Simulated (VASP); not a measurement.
The cell holds one Al (fcc) (111) slab, with vacuum along c, ions free to move until forces fall under 0.03 eV/Å, no reconstruction beyond this cell, dipole correction on.

Consider the following.

```
Al
1.0
    2.85372     0.00000     0.00000
   -1.42686     2.47139     0.00000
    0.00000     0.00000    28.92759
Al
6
Direct
  0.33333   0.66667   0.29855
  0.00000   0.00000   0.37928
  0.66667   0.33333   0.45957
  0.33333   0.66667   0.54043
  0.00000   0.00000   0.62072
  0.66667   0.33333   0.70145
```

Computed with PBE GGA, VASP's PBE PAW potentials (set 64) (plane waves; VASP 6.6.1). Numerical set-up: 400 eV cut-off, 11×11×1 Γ-centred mesh, first-order Methfessel-Paxton smearing of 0.10 eV, potentials Al.

Slab and bulk use different k-meshes, so the surface energy is good to a few per cent at best.

| Quantity | Result |
|---|---|
| surface energy | 0.84 J/m^2 |
| work function | 4.08 eV |
| band gap (on the k-mesh) | none (metal, semimetal or under 0.01 eV) |

Measured: work function 4.32 eV (computed value off by -0.24 eV), as given by Richard Tran et al., Surface Science (2019), arXiv:1902.07811.

The cell is a thin slab with vacuum, built from Al (fcc): (111) face.
